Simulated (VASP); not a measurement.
# Mg2ZnP2 (P3m1) in VASP: notebook

The runs below take Mg2ZnP2 through single point, with PBEsol.

All numbers are computed with VASP 6.6.1; they aren't measurements. Logs are shortened: lines on timing, memory, paths and dates and some standing lists are left out, and cuts for length are marked.

**1. Starting point**

It takes space group P3m1 (No. 156, trigonal). The conventional cell has a = 3.978 Å, b = 3.978 Å, c = 6.485 Å, α = 90.00°, β = 90.00°, γ = 120.00°. Mg (site symmetry 3m) has 4 P at 2.45 to 2.53 Å as nearest neighbours. Around Mg (site symmetry 3m) lie 6 P at 2.73 to 2.81 Å. Around Zn (site symmetry 3m) lie 4 P at 2.42 to 2.63 Å. P (site symmetry 3m) has 6 Mg at 2.45 to 2.73 Å and 1 Zn at 2.63 Å as nearest neighbours. P (site symmetry 3m) is surrounded by 3 Zn at 2.42 Å and 1 Mg at 2.53 Å.

The cell comes from a database or a generator and needn't be the stable form of this composition.

**2. Single point, PBEsol**

The input, INCAR:

```
PREC = Accurate ; ENCUT = 520
EDIFF = 1E-6 ; ISMEAR = 0
SIGMA = 0.01 ; LREAL = F
LASPH = T ; NELM = 60
ALGO = Normal ; ISIF = 2
LWAVE = F ; LCHARG = F
GGA = PS ; NBANDS = 21
```

The input, KPOINTS:

```
regular mesh
0
Gamma
  6 6 4
```

The input, POSCAR:

```
Mg2ZnP2
1.0
    3.9780634687      0.0000000000      0.0000000000
   -1.9890317343      3.4451038944      0.0000000000
    0.0000000000      0.0000000000      6.4851853496
Mg Zn P
2 1 2
Direct
    0.3333333333      0.6666666667      0.6341530000
    0.0000000000      0.0000000000      0.9942740000
    0.6666666667      0.3333333333      0.3614170000
    0.6666666667      0.3333333333      0.7667080000
    0.3333333333      0.6666666667      0.2434480000
```

Potentials or basis: VASP PAW PBE potentials, release 64 (Mg, Zn, P).

Run with:

```console
cat potpaw_PBE.64/Mg/POTCAR potpaw_PBE.64/Zn/POTCAR potpaw_PBE.64/P/POTCAR > POTCAR
mpirun -np 1 vasp_std > vasp.out
```

OUTCAR:

```text
PREC = Accurate
   ENCUT = 520
   EDIFF = 1E-6
   ISMEAR = 0
   LREAL = F
   LASPH = T
   NELM = 60
   ISIF = 2
   GGA = PS

 ion  position               nearest neighbor table
   1  0.333  0.667  0.634-   4 2.45   4 2.45   4 2.45   5 2.53   3 2.90   3 2.90   3 2.90   2 3.28
                             2 3.28   2 3.28
   2  0.000  0.000  0.994-   4 2.73   4 2.73   4 2.73   5 2.81   5 2.81   5 2.81   1 3.28   1 3.28
                             1 3.28   3 3.31   3 3.31   3 3.31
   3  0.667  0.333  0.361-   5 2.42   5 2.42   5 2.42   4 2.63   1 2.90   1 2.90   1 2.90   2 3.31
                             2 3.31   2 3.31
   4  0.667  0.333  0.767-   1 2.45   1 2.45   1 2.45   3 2.63   2 2.73   2 2.73   2 2.73
   5  0.333  0.667  0.243-   3 2.42   3 2.42   3 2.42   1 2.53   2 2.81   2 2.81   2 2.81

  LATTYP: Found a hexagonal cell.
 ALAT       =     3.9780634687
 C/A-ratio  =     1.6302367724

  Lattice vectors:

 A1 = (   3.9780634687,   0.0000000000,   0.0000000000)
 A2 = (  -1.9890317343,   3.4451038944,   0.0000000000)
 A3 = (   0.0000000000,   0.0000000000,   6.4851853496)

Analysis of symmetry for initial positions (statically):
=====================================================================
 Subroutine PRICEL returns:
 Original cell was already a primitive cell.

 Routine SETGRP: Setting up the symmetry group for a
 hexagonal supercell.

 Subroutine GETGRP returns: Found  6 space group operations
 (whereof  6 operations were pure point group operations)
 out of a pool of 24 trial point group operations.

The static configuration has the point symmetry C_3v.

Analysis of symmetry for dynamics (positions and initial velocities):
=====================================================================
 Subroutine PRICEL returns:
 Original cell was already a primitive cell.

 Routine SETGRP: Setting up the symmetry group for a
 hexagonal supercell.

 Subroutine GETGRP returns: Found  6 space group operations
 (whereof  6 operations were pure point group operations)
 out of a pool of 24 trial point group operations.

The dynamic configuration has the point symmetry C_3v.

 Subroutine INISYM returns: Found  6 space group operations
 (whereof  6 operations are pure point group operations),
 and found     1 'primitive' translations

----------------------------------------------------------------------------------------

                                     Primitive cell

  volume of cell :      88.8784

  direct lattice vectors                    reciprocal lattice vectors
     3.978063469  0.000000000  0.000000000     0.251378594  0.145133504  0.000000000
    -1.989031734  3.445103894  0.000000000     0.000000000  0.290267008  0.000000000
     0.000000000  0.000000000  6.485185350     0.000000000  0.000000000  0.154197597

  length of vectors
     3.978063469  3.978063358  6.485185350     0.290267000  0.290267008  0.154197597

  position of ions in fractional coordinates (direct lattice)
     0.333333333  0.666666667  0.634153000
     0.000000000  0.000000000  0.994274000
     0.666666667  0.333333333  0.361417000
     0.666666667  0.333333333  0.766708000
     0.333333333  0.666666667  0.243448000

  ion indices of the primitive-cell ions
   primitive index   ion index
                 1           1
                 2           2
                 3           3
                 4           4
                 5           5

----------------------------------------------------------------------------------------

 KPOINTS: regular mesh

Automatic generation of k-mesh.
 Grid dimensions read from file:
 generate k-points for:    6    6    4

 Generating k-lattice:

  Cartesian coordinates                     Fractional coordinates (reciprocal lattice)
     0.041896432  0.024188917  0.000000000     0.166666667 -0.000000000  0.000000000
     0.000000000  0.048377835  0.000000000     0.000000000  0.166666667  0.000000000
     0.000000000  0.000000000  0.038549399     0.000000000  0.000000000  0.250000000

  Length of vectors
     0.048377833  0.048377835  0.038549399

  Shift w.r.t. Gamma in fractional coordinates (k-lattice)
     0.000000000  0.000000000  0.000000000

 Subroutine IBZKPT returns following result:
 ===========================================

 Found     24 irreducible k-points:

 Following reciprocal coordinates:
            Coordinates               Weight
  0.000000  0.000000  0.000000      1.000000
  0.166667  0.000000  0.000000      6.000000
  0.333333  0.000000  0.000000      6.000000
  0.500000  0.000000  0.000000      3.000000
  0.166667  0.166667  0.000000      6.000000
  0.333333  0.166667  0.000000     12.000000
[... 16 lines left out ...]
  0.333333  0.166667  0.500000     12.000000
  0.333333  0.333333  0.500000      2.000000
   k-points           NKPTS =     24   k-points in BZ     NKDIM =     24   number of bands    NBANDS=     21
   number of dos      NEDOS =    301   number of ions     NIONS =      5
   total plane-waves  NPLWV =  43200
   dimension x,y,z NGX =    30 NGY =   30 NGZ =   48
   dimension x,y,z NGXF=    60 NGYF=   60 NGZF=   96
   ions per type =               2   1   2
   NGX,Y,Z   is equivalent  to a cutoff of  12.54, 12.54, 12.30 a.u.
   NGXF,Y,Z  is equivalent  to a cutoff of  25.07, 25.07, 24.61 a.u.
 SYSTEM =  unknown system
   PREC   = accura    normal or accurate (medium, high low for compatibility)
   ISTART =      0    job   : 0-new  1-cont  2-samecut
   ICHARG =      2    charge: 1-file 2-atom 10-const
   ISPIN  =      1    spin polarized calculation?
   LNONCOLLINEAR =      F non collinear calculations
   LSORBIT =      F    spin-orbit coupling
   LASPH  =      T    aspherical Exc in radial PAW
   ENCUT  =  520.0 eV  38.22 Ry    6.18 a.u.   7.40  7.40 12.06*2*pi/ulx,y,z
   NELM   =     60;   NELMIN=  2; NELMDL= -5     # of ELM steps
   EDIFF  = 0.1E-05   stopping-criterion for ELM
   LREAL  =      F    real-space projection
   EDIFFG = 0.1E-04   stopping-criterion for IOM
   NSW    =      0    number of steps for IOM
   IBRION =     -1    ionic relax: 0-MD 1-quasi-New 2-CG
   NFREE  =      0    steps in history (QN), initial steepest desc. (CG)
   ISIF   =      2    stress and relaxation
   ISYM   =      2    0-nonsym 1-usesym 2-fastsym
   POTIM  = 0.5000    time-step for ionic-motion
   TEBEG  =    0.0;   TEEND  =   0.0 temperature during run
   PSTRESS=    0.0 pullay stress
   NELECT =      26.0000    total number of electrons
   NUPDOWN=      -1.0000    fix difference up-down
   EMIN   =  10.00;   EMAX   =-10.00  energy-range for DOS
   EFERMI =   0.00;   METHOD = LEGACY
   ISMEAR =     0;   SIGMA  =   0.01  broadening in eV -4-tet -1-fermi 0-gaus
   EFERMI_NEDOS =   21; number of points for ismear=-14 and -15
   IALGO  =     38    algorithm
   IMIX   =      4    mixing-type and parameters
     AMIX     =   0.40;   BMIX     =  1.00
     AMIX_MAG =   1.60;   BMIX_MAG =  1.00
  volume/ion in A,a.u.               =      17.78       119.96
  Fermi-wavevector in a.u.,A,eV,Ry     =   1.086760  2.053679 16.069136  1.181048
  Thomas-Fermi vector in A             =   2.222904
   LORBIT       =      0    0 simple, 1 ext, 2 COOP (PROOUT), +10 PAW based schemes
   GGA     = PS    functional components
   LHFCALC =     F    Hartree Fock is set to
   AEXX    =    0.0000 exact exchange contribution
   IVDW    =     0    specifies the selected vdW correction
   LEPSILON=     F    determine dielectric tensor
   LRPA    =     F    only Hartree local field effects (RPA)
 non-spin polarized calculation
 Gauss-broadening in eV      SIGMA  =   0.01
  energy-cutoff  :      520.00
  volume of cell :       88.88
 maximum number of plane-waves:      2424
 NGX is ok and might be reduce to    30
   NGX = 15   NGY = 15   NGZ = 25

 number of electron      25.9999995 magnetization

 Free energy of the ion-electron system (eV)
  ---------------------------------------------------
  ext. energy  EPLUGINS =         0.00000000
  ---------------------------------------------------
  free energy    TOTEN  =       -19.12725694 eV

  energy without entropy =      -19.12725694  energy(sigma->0) =      -19.12725694

 E-fermi :   4.3035     XC(G=0):  -9.9512

 val. band max:        4.2626423005   @ k =   0.0000   0.0000   0.0000
 cond. band min:       5.3735700063   @ k =   0.5000   0.0000   0.2500
 fundamental gap:      1.1109277058
 Fermi energy:         4.3034613654

 k-point     1 :       0.0000    0.0000    0.0000
  band No.  band energies     occupation
      1      -7.4706      2.00000
      2      -5.9322      2.00000
      3      -3.0351      2.00000
      4      -3.0351      2.00000
      5      -2.7953      2.00000
      6      -2.7953      2.00000
[... 13 lines left out ...]
     20       9.4398      0.00000
     21      10.9683      0.00000

 k-point     2 :       0.1667    0.0000    0.0000
  band No.  band energies     occupation
      1      -7.2210      2.00000
      2      -5.7809      2.00000
      3      -3.0322      2.00000
      4      -2.9979      2.00000
      5      -2.8541      2.00000
      6      -2.7965      2.00000
[... 13 lines left out ...]
     20       9.8873      0.00000
     21      10.0557      0.00000

 k-point     3 :       0.3333    0.0000    0.0000
  band No.  band energies     occupation
      1      -6.5741      2.00000
      2      -5.4902      2.00000
      3      -3.0075      2.00000
      4      -2.9317      2.00000
      5      -2.8631      2.00000
      6      -2.7848      2.00000
[... 13 lines left out ...]
     20      10.8856      0.00000
     21      11.6813      0.00000

 k-point     4 :       0.5000    0.0000    0.0000
  band No.  band energies     occupation
      1      -6.0702      2.00000
      2      -5.4292      2.00000
      3      -3.0083      2.00000
      4      -2.9091      2.00000
      5      -2.7649      2.00000
      6      -2.7356      2.00000
[... 13 lines left out ...]
     20      11.4106      0.00000
     21      12.4708      0.00000

 k-point     5 :       0.1667    0.1667    0.0000
  band No.  band energies     occupation
      1      -6.7674      2.00000
      2      -5.5550      2.00000
      3      -2.9939      2.00000
      4      -2.9622      2.00000
      5      -2.8833      2.00000
      6      -2.7904      2.00000
[... 13 lines left out ...]
     20      10.3416      0.00000
     21      11.4117      0.00000

 k-point     6 :       0.3333    0.1667    0.0000
  band No.  band energies     occupation
      1      -6.1154      2.00000
      2      -5.3982      2.00000
      3      -2.9704      2.00000
      4      -2.9156      2.00000
      5      -2.8382      2.00000
      6      -2.7478      2.00000
[... 13 lines left out ...]
     20      10.9641      0.00000
     21      12.1331      0.00000

 k-point     7 :       0.3333    0.3333    0.0000
  band No.  band energies     occupation
      1      -5.8136      2.00000
      2      -5.4023      2.00000
      3      -2.9470      2.00000
      4      -2.8995      2.00000
      5      -2.8233      2.00000
      6      -2.7552      2.00000
[... 13 lines left out ...]
     20      11.3234      0.00000
     21      11.6456      0.00000
[... 291 lines left out ...]
      1      -6.2987      2.00000
      2      -5.8367      2.00000
      3      -3.0215      2.00000
      4      -2.9332      2.00000
      5      -2.8721      2.00000
      6      -2.7862      2.00000
[... 13 lines left out ...]
     20      11.3651      0.00000
     21      11.8765      0.00000

 k-point    21 :       0.5000    0.0000    0.5000
  band No.  band energies     occupation
      1      -5.9509      2.00000
      2      -5.4896      2.00000
      3      -3.0444      2.00000
      4      -2.9117      2.00000
      5      -2.7875      2.00000
      6      -2.7658      2.00000
[... 13 lines left out ...]
     20      11.6394      0.00000
     21      12.0264      0.00000

 k-point    22 :       0.1667    0.1667    0.5000
  band No.  band energies     occupation
      1      -6.4537      2.00000
      2      -5.9876      2.00000
      3      -2.9963      2.00000
      4      -2.9718      2.00000
      5      -2.9077      2.00000
      6      -2.8004      2.00000
[... 13 lines left out ...]
     20       9.9250      0.00000
     21      10.8290      0.00000

 k-point    23 :       0.3333    0.1667    0.5000
  band No.  band energies     occupation
      1      -5.9674      2.00000
      2      -5.5086      2.00000
      3      -2.9952      2.00000
      4      -2.9194      2.00000
      5      -2.8357      2.00000
      6      -2.7794      2.00000
[... 13 lines left out ...]
     20      11.3422      0.00000
     21      11.5414      0.00000

 k-point    24 :       0.3333    0.3333    0.5000
  band No.  band energies     occupation
      1      -5.7928      2.00000
      2      -5.3308      2.00000
      3      -2.9623      2.00000
      4      -2.9193      2.00000
      5      -2.8235      2.00000
      6      -2.7880      2.00000
[... 13 lines left out ...]
     20      11.1588      0.00000
     21      11.3317      0.00000

------------------------ aborting loop because EDIFF is reached ----------------------------------------

  FORCE on cell =-STRESS in cart. coord.  units (eV):
  Direction    XX          YY          ZZ          XY          YZ          ZX
  --------------------------------------------------------------------------------------
  -------------------------------------------------------------------------------------
  Total        0.8607746      0.8607746      0.5591936      0.0000000      0.0000000     -0.0000000
  in kB       15.5168520     15.5168508     10.0803678      0.0000000      0.0000000     -0.0000000
  external PRESSURE =      13.7046902 kB  Pullay stress =       0.0000000 kB

 VOLUME and BASIS-vectors are now :
 -----------------------------------------------------------------------------
  energy-cutoff  :      520.00
  volume of cell :       88.88
      direct lattice vectors                 reciprocal lattice vectors
     3.978063469  0.000000000  0.000000000     0.251378594  0.145133504  0.000000000
    -1.989031734  3.445103894  0.000000000     0.000000000  0.290267008  0.000000000
     0.000000000  0.000000000  6.485185350     0.000000000  0.000000000  0.154197597

 POSITION                                       TOTAL-FORCE (eV/Angst)
 -----------------------------------------------------------------------------------
     -0.00000      2.29674      4.11260        -0.000000      0.000000     -0.034964
      0.00000      0.00000      6.44805        -0.000000      0.000000      0.005883
      1.98903      1.14837      2.34386         0.000000     -0.000000      0.045659
      1.98903      1.14837      4.97224        -0.000000      0.000000      0.197241
     -0.00000      2.29674      1.57881        -0.000000      0.000000     -0.213820
 -----------------------------------------------------------------------------------
    total drift:                               -0.000001      0.000003     -0.000703

  FREE ENERGIE OF THE ION-ELECTRON SYSTEM (eV)
  ---------------------------------------------------
  free  energy   TOTEN  =       -19.1272569371 eV

  energy  without entropy=      -19.1272569371  energy(sigma->0) =      -19.12725694
```

It took 28 s on 1 thread of Intel Xeon Platinum 8488C (Sapphire Rapids), shared host; peak memory 0.21 GiB.

Results:

| Quantity | Value |
| --- | --- |
| Free energy | -19.1273 eV |
| Pressure | 1.4 GPa |
| Largest force | 0.214 eV/Å |
| Band gap on the k mesh | 1.11 eV, indirect (least direct gap 1.42 eV) |

Forces in eV/Å, atoms in the order of the input:
```
Mg   0.000  0.000 -0.035
Mg   0.000  0.000  0.006
Zn   0.000  0.000  0.046
P    0.000  0.000  0.197
P    0.000  0.000 -0.214
```

Stress tensor (GPa, compression positive):
```
1.55 0.00 0.00
0.00 1.55 0.00
0.00 0.00 1.01
```

Caveat: the PAW data sets were made with another functional, which shifts forces and pressure a little.

(Part 1 of 2 ends here.)
